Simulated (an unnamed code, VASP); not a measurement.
# Al32HO48 (start site: H_i (bond centre, by O)): VASP beside the unnamed code, part 2 of 2

Wanted: the spread between two codes on one cell, functional and k mesh. Of the first pair: The structure shown is the start of the unnamed-code relaxation below; VASP solves that cell, so the two are compared at the walk's first step.

VASP 6.6.1 and the unnamed code.

So far. Step 3 (VASP: single point, HSE06, start cell, pair 1): The cell is charged against a uniform background. The k-mesh is coarse for exact exchange; levels may shift by about 0.1 eV on a finer one. The PAW data sets were made with PBE, which is usual practice but a small mismatch for other functionals. Step 5 (unnamed code: relaxation, HSE06): This is the run of step 2 again, met here at its other cell.

## Step 6: VASP: single point, HSE06, relaxed atoms in a fixed cell, pair 2

Level of this step: HSE06; plane waves and PAW (Al, O, H) (VASP).

The same cell, functional and mesh now go to VASP, with its own data sets.

The run reads the wave functions of an earlier VASP run, which isn't shown here.

The input, INCAR:

```
SYSTEM = Al32HO48
PREC = Accurate
ENCUT = 520
EDIFF = 1E-06
NELM = 100
ISMEAR = 0
SIGMA = 0.01
LREAL = Auto
ALGO = Normal
LHFCALC = .TRUE.
AEXX = 0.25
GGA = PE
HFSCREEN = 0.208
LASPH = .TRUE.
NELECT = 386
NBANDS = 249
PRECFOCK = Fast
LORBIT = 11
LWAVE = .FALSE.
LCHARG = .FALSE.
ISIF = 2
```

The input, POSCAR:

```
Al32HO48
1.0
    4.7733053200      2.7558691200      8.6752450800
   -4.7733053200      2.7558691200      8.6752450800
    0.0000000000     -5.5117382400      8.6752450800
Al O H
32 48 1
Direct
    0.3278140626      0.3261947531      0.3274200936
    0.4363626142      0.4347614280      0.4359750944
    0.0743062036      0.0726832611      0.0739114416
    0.1761452332      0.1745197936      0.1757484918
    0.3233467526      0.3206329601      0.8277290428
    0.4275480633      0.4240118591      0.9269415208
    0.0744471167      0.0737315305      0.5733411308
    0.1767913705      0.1751379976      0.6754345912
    0.3222538834      0.8264983477      0.3229552784
    0.4256322567      0.9257164563      0.4271506387
    0.0753534095      0.5721136900      0.0740516705
    0.1767578639      0.6742085272      0.1763964398
    0.3241595177      0.8215786457      0.8228376180
    0.4262543805      0.9239225779      0.9242427169
    0.0726528790      0.5708241427      0.5739614817
    0.1718702393      0.6750203149      0.6773401762
    0.8281275998      0.3217239442      0.3218558388
    0.9273365656      0.4259260261      0.4252389729
    0.5737363772      0.0728254365      0.0749585340
    0.6758281741      0.1751729655      0.1763641728
    0.8232317262      0.3225413307      0.8228029693
    0.9246390080      0.4246328897      0.9251483517
    0.5743549770      0.0710345882      0.5720488756
    0.6777399852      0.1702408155      0.6762517881
    0.8231980866      0.8216115388      0.3237659478
    0.9255422718      0.9230175548      0.4258604567
    0.5724450152      0.5727371071      0.0722580107
    0.6766427997      0.6761165321      0.1714738583
    0.8238479146      0.8222235194      0.8234539768
    0.9256852578      0.9240632327      0.9252895123
    0.5636094081      0.5620089981      0.5632235292
    0.6721745632      0.6705552254      0.6717801299
    0.2201489874      0.0306353661      0.3731585690
    0.4720914975      0.1242319020      0.2795754685
    0.0322626582      0.3719292410      0.2197513718
    0.3735527106      0.2185240924      0.0318683950
    0.1258513682      0.2783501146      0.4716968204
    0.2799707290      0.4704714095      0.1254560482
    0.2213496449      0.0272138772      0.8749094529
    0.4720593548      0.1227107390      0.7776241119
    0.0249045845      0.3728416037      0.7229757327
    0.3751562654      0.2207853101      0.5301421666
    0.1235665624      0.2765242637      0.9729846763
    0.2617063036      0.4675580514      0.6380224128
    0.2224049814      0.5289174433      0.3747641979
    0.4691720444      0.6368007860      0.2613140513
    0.0288344258      0.8736824216      0.2209556277
    0.3744626253      0.7217492350      0.0245089640
    0.1243346677      0.7763934119      0.4716664939
    0.2781472600      0.9717562839      0.1231717473
    0.2219750938      0.5263086472      0.8752607740
    0.4694515762      0.6232126750      0.7771882379
    0.0266131940      0.8748024527      0.7214485880
    0.3615702715      0.7366618411      0.5304200954
    0.1246857379      0.7770192283      0.9707601728
    0.2766189898      0.9734652706      0.6251329530
    0.7233696989      0.0232840339      0.3740681555
    0.9733825162      0.1219424746      0.2777499881
    0.5305335852      0.3735416090      0.2220086634
    0.8753037336      0.2197299329      0.0284410423
    0.6384177656      0.2600877101      0.4687797532
    0.7780167486      0.4704406786      0.1239369218
    0.7218455423      0.0249865101      0.8760329664
    0.9711545012      0.1230660293      0.7782451703
    0.5308131956      0.3599516937      0.7378893172
    0.8756607048      0.2203505359      0.5275346013
    0.6255283487      0.2749986071      0.9746917005
    0.7775862916      0.4678352896      0.6244362036
    0.7382805298      0.5291981405      0.3611765318
    0.9750868714      0.6239065935      0.2762248038
    0.5279294707      0.8740349748      0.2215814315
    0.8764250313      0.7202228509      0.0262152587
    0.6248290568      0.7759656965      0.4690587416
    0.7786403967      0.9695345697      0.1242912811
    0.7200198883      0.5262783101      0.8737429832
    0.9677324127      0.6248154503      0.7794476284
    0.5278970460      0.8725196671      0.7196245944
    0.8741369414      0.7184007576      0.5275035844
    0.6264375489      0.7782214087      0.9673367315
    0.7798444839      0.9661056418      0.6260459566
    0.4999985428      0.4983705701      0.4996013181
```

The input, KPOINTS:

```
Automatic mesh
0
Gamma
1 1 1
0 0 0
```

Potentials, in the order of the species: Al, O and H (PBE family, release 64).

On the command line:

```console
export OMP_NUM_THREADS=3
mpirun -np 1 vasp_gam
```

Log:

```text
[... set-up lines as in an earlier step ...]
 entering main loop
       N       E                     dE             d eps       ncg     rms          rms(c)
DAV:   1    -0.712807021714E+03   -0.71281E+03   -0.17455E+01   604   0.868E+00    0.393E+01
DAV:   2    -0.712933885265E+03   -0.12686E+00   -0.49455E-01   668   0.150E+00    0.291E+01
DAV:   3    -0.712904181777E+03    0.29703E-01   -0.24643E-02   588   0.319E-01    0.184E+01
DAV:   4    -0.712895326391E+03    0.88554E-02   -0.57245E-03   564   0.151E-01    0.111E+01
[...]
DAV:  10    -0.712890876104E+03    0.82542E-05   -0.46852E-06   524   0.564E-03    0.426E-01
DAV:  11    -0.712890874390E+03    0.17146E-05   -0.17794E-06   396   0.382E-03    0.248E-01
DAV:  12    -0.712890874611E+03   -0.22190E-06   -0.80566E-07   348   0.260E-03
   1 F= -.71289087E+03 E0= -.71289087E+03  d E =-.483916E-13
```

OUTCAR, selected parts (step 6):

```text
  FREE ENERGIE OF THE ION-ELECTRON SYSTEM (eV)
  ---------------------------------------------------
  free  energy   TOTEN  =      -712.8908746115 eV

  energy  without entropy=     -712.8908746115  energy(sigma->0) =     -712.89087461
```

The run ends at a pressure of 1.53 GPa, with forces up to 0.030 eV/Å.

## Step 7: Differences

Compared:

| quantity | unnamed code | VASP | difference |
| --- | --- | --- | --- |
| gap on the k mesh (eV) | 5.173 | 5.157 | +0.016 |

The largest component of a force difference here is 28 meV/Å. A gap on the mesh is an upper bound, since the band edges may lie between its points. VASP's last cycles still show a density residual of 2e-02, so its state may not be settled. The cell carries a charge of -1 e against a uniform background, so its pressure also hangs on how the neutralising background is counted, and in a defect's cell a gap may be the spacing between its levels.

## Step 8: What came out

```
r.m.s. force difference (single point, HSE06, start cell, pair 1)                            : 10 meV/Å
difference in gap on the k mesh (single point, HSE06, relaxed atoms in a fixed cell, pair 2) : 0.016 eV
r.m.s. force difference (single point, HSE06, relaxed atoms in a fixed cell, pair 2)         : 10 meV/Å
```

The r.m.s. force difference is 10 meV/Å (single point, HSE06, start cell, pair 1), within the 12 meV/Å picked in this series as the mark of a large difference. How closely two codes agree says nothing of how well the functional describes the real material.

[Lines on the potential files, build, host, timing and source positions are cut from VASP's logs without a mark.]

[Logs are printed without paths, hosts, clocks, repeated set-up lines and the standing remarks that a program may print on its own settings, such as how far it seeks lower states.]

[Hosts, paths, dates, database ids (printed as entryN), source tags and the programs' standing remarks are cut or masked in the printed files.]

[VASP runs that did not converge can be left out without a line of their own.]
